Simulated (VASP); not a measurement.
# IrRu (R-3m) in VASP: a series of runs

Runs on IrRu. Level: PBEsol. Tasks: single point, relaxation of cell and atoms.

Everything below comes from runs of VASP 6.6.1. Logs are shortened: lines on timing, memory, paths and dates and some standing lists are left out, and cuts for length are marked.

## 1. The cell of the first run

It takes space group R-3m (No. 166, trigonal). The conventional cell has a = 2.685 Å, b = 2.685 Å, c = 13.165 Å, α = 90.00°, β = 90.00°, γ = 120.00°. Within 3.5 Å of Ru (site symmetry -3m) lie 6 Ru at 2.68 Å and 6 Ir at 2.69 Å. Ir (site symmetry -3m) has 6 Ir at 2.68 Å and 6 Ru at 2.69 Å within 3.5 Å.

## 2. Single point, PBEsol

File INCAR:

```
PREC     = Accurate       # precision mode
ENCUT    = 520            # plane-wave cutoff, eV
EDIFF    = 1E-6           # SCF threshold, eV
ISMEAR   = -1             # smearing method
SIGMA    = 0.1            # smearing width, eV
LREAL    = False          # projectors in reciprocal space
LASPH    = True           # aspherical terms in the spheres
NELM     = 60             # most SCF steps
ALGO     = Normal         # electronic algorithm
ISIF     = 2              # what is computed and relaxed
LWAVE    = False          # write WAVECAR
LCHARG   = False          # write CHGCAR
GGA      = PS             # functional
NBANDS   = 18             # bands
```

File KPOINTS:

```
regular mesh
0
Gamma
  11 11 11
```

File POSCAR:

```
IrRu
1.0
    1.3424664745      0.7750735457      4.3884507339
   -1.3424664745      0.7750735457      4.3884507339
    0.0000000000     -1.5501465957      4.3884508215
Ru Ir
1 1
Direct
    0.5000000000      0.5000000000      0.5000000000
    0.0000000000      0.0000000000      0.0000000000
```

Potentials or basis: VASP PAW PBE potentials, release 64 (Ru_pv, Ir).

Run with:

```console
cat potpaw_PBE.64/Ru_pv/POTCAR potpaw_PBE.64/Ir/POTCAR > POTCAR
mpirun -np 1 vasp_std > vasp.out
```

OUTCAR:

```text
PREC = Accurate
   ENCUT = 520
   EDIFF = 1E-6
   ISMEAR = -1
   LREAL = False
   LASPH = True
   NELM = 60
   ISIF = 2
   GGA = PS

 ion  position               nearest neighbor table
   1  0.500  0.500  0.500-   2 2.69   2 2.69   2 2.69   2 2.69   2 2.69   2 2.69
   2  0.000  0.000  0.000-   1 2.69   1 2.69   1 2.69   1 2.69   1 2.69   1 2.69

  LATTYP: Found a trigonal (rhomboedric) cell.
 ALAT       =     4.6541868334
 COS(alpha) =     0.8336015537

  Lattice vectors:

 A1 = (   1.3424664745,   0.7750735457,   4.3884507339)
 A2 = (  -1.3424664745,   0.7750735457,   4.3884507339)
 A3 = (   0.0000000000,  -1.5501465957,   4.3884508215)

Analysis of symmetry for initial positions (statically):
=====================================================================
 Subroutine PRICEL returns:
 Original cell was already a primitive cell.

 Routine SETGRP: Setting up the symmetry group for a
 trigonal (rhombohedral) supercell.

 Subroutine GETGRP returns: Found 12 space group operations
 (whereof 12 operations were pure point group operations)
 out of a pool of 12 trial point group operations.

The static configuration has the point symmetry D_3d.

Analysis of symmetry for dynamics (positions and initial velocities):
=====================================================================
 Subroutine PRICEL returns:
 Original cell was already a primitive cell.

 Routine SETGRP: Setting up the symmetry group for a
 trigonal (rhombohedral) supercell.

 Subroutine GETGRP returns: Found 12 space group operations
 (whereof 12 operations were pure point group operations)
 out of a pool of 12 trial point group operations.

The dynamic configuration has the point symmetry D_3d.

 Subroutine INISYM returns: Found 12 space group operations
 (whereof 12 operations are pure point group operations),
 and found     1 'primitive' translations

----------------------------------------------------------------------------------------

                                     Primitive cell

  volume of cell :      27.3974

  direct lattice vectors                    reciprocal lattice vectors
     1.342466474  0.775073546  4.388450734     0.372448780  0.215033406  0.075956941
    -1.342466474  0.775073546  4.388450734    -0.372448780  0.215033406  0.075956941
     0.000000000 -1.550146596  4.388450822     0.000000000 -0.430066803  0.075956966

  length of vectors
[... 72 lines left out ...]
 SYSTEM =  unknown system
   PREC   = accura    normal or accurate (medium, high low for compatibility)
   ISTART =      0    job   : 0-new  1-cont  2-samecut
   ICHARG =      2    charge: 1-file 2-atom 10-const
   ISPIN  =      1    spin polarized calculation?
   LNONCOLLINEAR =      F non collinear calculations
   LSORBIT =      F    spin-orbit coupling
   LASPH  =      T    aspherical Exc in radial PAW
   ENCUT  =  520.0 eV  38.22 Ry    6.18 a.u.   8.65  8.65  8.65*2*pi/ulx,y,z
   NELM   =     60;   NELMIN=  2; NELMDL= -5     # of ELM steps
   EDIFF  = 0.1E-05   stopping-criterion for ELM
   LREAL  =      F    real-space projection
[... 7 lines left out ...]
   TEBEG  =    0.0;   TEEND  =   0.0 temperature during run
   PSTRESS=    0.0 pullay stress
   NELECT =      23.0000    total number of electrons
   NUPDOWN=      -1.0000    fix difference up-down
   EMIN   =  10.00;   EMAX   =-10.00  energy-range for DOS
   EFERMI =   0.00;   METHOD = LEGACY
   ISMEAR =    -1;   SIGMA  =   0.10  broadening in eV -4-tet -1-fermi 0-gaus
   EFERMI_NEDOS =   21; number of points for ismear=-14 and -15
   IALGO  =     38    algorithm
   IMIX   =      4    mixing-type and parameters
     AMIX     =   0.40;   BMIX     =  1.00
     AMIX_MAG =   1.60;   BMIX_MAG =  1.00
  volume/ion in A,a.u.               =      13.70        92.44
  Fermi-wavevector in a.u.,A,eV,Ry     =   1.544358  2.918413 32.450443  2.385040
  Thomas-Fermi vector in A             =   2.649890
   LORBIT       =      0    0 simple, 1 ext, 2 COOP (PROOUT), +10 PAW based schemes
   GGA     = PS    functional components
   LHFCALC =     F    Hartree Fock is set to
   AEXX    =    0.0000 exact exchange contribution
   IVDW    =     0    specifies the selected vdW correction
   LEPSILON=     F    determine dielectric tensor
   LRPA    =     F    only Hartree local field effects (RPA)
 non-spin polarized calculation
  energy-cutoff  :      520.00
  volume of cell :       27.40
 maximum number of plane-waves:       750
   NGX = 17   NGY = 17   NGZ = 17

 number of electron      23.0000001 magnetization

 Free energy of the ion-electron system (eV)
  ---------------------------------------------------
  ext. energy  EPLUGINS =         0.00000000
  ---------------------------------------------------
  free energy    TOTEN  =       -20.03691336 eV

  energy without entropy =      -19.97864699  energy(sigma->0) =      -20.00778017

 E-fermi :  11.6074     XC(G=0): -14.2618

 val. band max:       11.6071733639   @ k =  -0.3636   0.3636   0.2727
 cond. band min:      11.6118129984   @ k =   0.3636   0.3636   0.1818
 fundamental gap:      0.0046396345
 Fermi energy:        11.6074062107

 k-point     1 :       0.0000    0.0000    0.0000
  band No.  band energies     occupation
      1     -31.4945      2.00000
      2     -30.9683      2.00000
      3     -30.9683      2.00000
      4       1.5168      2.00000
      5       4.5824      2.00000
      6       7.8003      2.00000
[... 481 lines left out ...]
      5       6.0957      2.00000
      6       6.7721      2.00000
[... 10 lines left out ...]
     17      21.9306      0.00000
     18      24.9765      0.00000

 [... further k-points ...]

------------------------ aborting loop because EDIFF is reached ----------------------------------------

  FORCE on cell =-STRESS in cart. coord.  units (eV):
  Direction    XX          YY          ZZ          XY          YZ          ZX
  --------------------------------------------------------------------------------------
  -------------------------------------------------------------------------------------
  Total        0.0778870      0.0778870      0.0612502      0.0000000     -0.0000000      0.0000000
  in kB        4.5547715      4.5547715      3.5818685      0.0000000     -0.0000000      0.0000000
  external PRESSURE =       4.2304705 kB  Pullay stress =       0.0000000 kB

 VOLUME and BASIS-vectors are now :
 -----------------------------------------------------------------------------
  energy-cutoff  :      520.00
  volume of cell :       27.40
      direct lattice vectors                 reciprocal lattice vectors
     1.342466474  0.775073546  4.388450734     0.372448780  0.215033406  0.075956941
    -1.342466474  0.775073546  4.388450734    -0.372448780  0.215033406  0.075956941
     0.000000000 -1.550146596  4.388450822     0.000000000 -0.430066803  0.075956966

 POSITION                                       TOTAL-FORCE (eV/Angst)
 -----------------------------------------------------------------------------------
      0.00000      0.00000      6.58268        -0.000000     -0.000000      0.000000
      0.00000      0.00000      0.00000         0.000000      0.000000     -0.000000
 -----------------------------------------------------------------------------------
    total drift:                                0.000000     -0.000000      0.000000

  FREE ENERGIE OF THE ION-ELECTRON SYSTEM (eV)
  ---------------------------------------------------
  free  energy   TOTEN  =       -20.0369133551 eV

  energy  without entropy=      -19.9786469924  energy(sigma->0) =      -20.00778017
```

stdout:

```text
POSCAR found type information on POSCAR RuIr
 POSCAR found :  2 types and       2 ions
 scaLAPACK will be used
 -----------------------------------------------------------------------------
|                                                                             |
|                                                                             |
|     You enforced a specific xc type in the INCAR file but a different       |
|     I HOPE YOU KNOW WHAT YOU ARE DOING!                                     |
|                                                                             |
 -----------------------------------------------------------------------------

 LDA part: xc-table for (Slater+PW92), standard interpolation
 POSCAR, INCAR and KPOINTS ok, starting setup
 FFT: planning ... GRIDC
 FFT: planning ... GRID_SOFT
 FFT: planning ... GRID
 WAVECAR not read
 entering main loop
```

It took 2.9 min on 1 thread of Intel Xeon 8259CL, shared host; peak memory 0.26 GiB.

What came out:

| Quantity | Value |
| --- | --- |
| Free energy | -20.0369 eV |
| Pressure | 0.4 GPa |
| Band gap on the k mesh | zero (an odd number of electrons rules out a gap without spin polarisation) |

Stress tensor (GPa, compression positive):
```
0.46 0.00 0.00
0.00 0.46 0.00
0.00 0.00 0.36
```

Caveat: the PAW data sets were made with another functional, which shifts forces and pressure a little; spin-orbit coupling is left out, which moves the levels of the heavy elements.

## 3. Relaxation of cell and atoms, PBEsol

This run uses another cell than the first one, of 13.93 Å³/atom.

File INCAR:

```
ALGO = Normal ; EDIFF = 1E-6
EDIFFG = -0.03 ; ENCUT = 600
GGA = PS ; IBRION = 2
ISIF = 3 ; ISMEAR = -1
LASPH = True ; LCHARG = False
LREAL = False ; LWAVE = False
NELM = 80 ; NSW = 80
PREC = Accurate ; SIGMA = 0.1
```

File KPOINTS:

```
k-points
0
Gamma
  11 11 11
```

File POSCAR:

```
IrRu
1.0
    1.3481430000      0.7783510000      4.4257830000
   -1.3481430000      0.7783510000      4.4257830000
    0.0000000000     -1.5567010000      4.4257830000
Ru Ir
1 1
Direct
    0.5000000000      0.5000000000      0.5000000000
    0.0000000000      0.0000000000      0.0000000000
```

Potentials or basis: VASP PAW PBE potentials, release 64 (Ru_pv, Ir).

Run with:

```console
cat potpaw_PBE.64/Ru_pv/POTCAR potpaw_PBE.64/Ir/POTCAR > POTCAR
mpirun -np 1 vasp_std > vasp.out
```

It took 15 min on 1 thread of Intel Xeon 8259CL, shared host; peak memory 0.34 GiB.

Results (log left out):

```yaml
Free_energy: -20.0376 eV
Relaxed_volume: 13.71 Å³/atom
Relaxed_cell: a = 4.655 Å, b = 4.655 Å, c = 4.655 Å, α = 33.54°, β = 33.54°, γ = 33.54°
Space_group_after_relaxing_to_0.1_Å: R-3m (No. 166)
Energy_gained_by_relaxing: 4.1 meV/atom
Ionic_steps: 7
Pressure_after_relaxing: 0.1 GPa
```

Step by step:
```tsv
step	energy change (eV)	largest force (eV/Å)	pressure (GPa)	volume (Å³)
1	0.0000	0.0000	-5.54	27.86
2	0.0931	0.0000	23.13	25.97
3	-0.0081	0.0000	0.00	27.43
4	-0.0081	0.0000	0.07	27.43
5	-0.0081	0.0000	0.18	27.42
6	-0.0081	0.0000	-0.02	27.43
7	-0.0083	0.0000	0.08	27.42
```

Final structure:
```xyz
2
Lattice="1.3430 0.7754 4.3893 -1.3430 0.7754 4.3893 0.0000 -1.5508 4.3893" Properties=species:S:1:pos:R:3 pbc="T T T"
Ru    0.0000    0.0000    6.5840
Ir    0.0000    0.0000    0.0000
```

Levels at points of the mesh, in eV from the Fermi level:
```
           k point  band 8  band 9  band 10  band 11  band 12  band 13  band 14  band 15
(0.00, 0.00, 0.00)   -3.24   -3.00    -3.00    -0.62    -0.62     0.05     1.38     1.38
```

Caveat: the highest band is partly filled, so the run has too few bands; the PAW data sets were made with another functional, which shifts forces and pressure a little; spin-orbit coupling is left out, which moves the levels of the heavy elements.
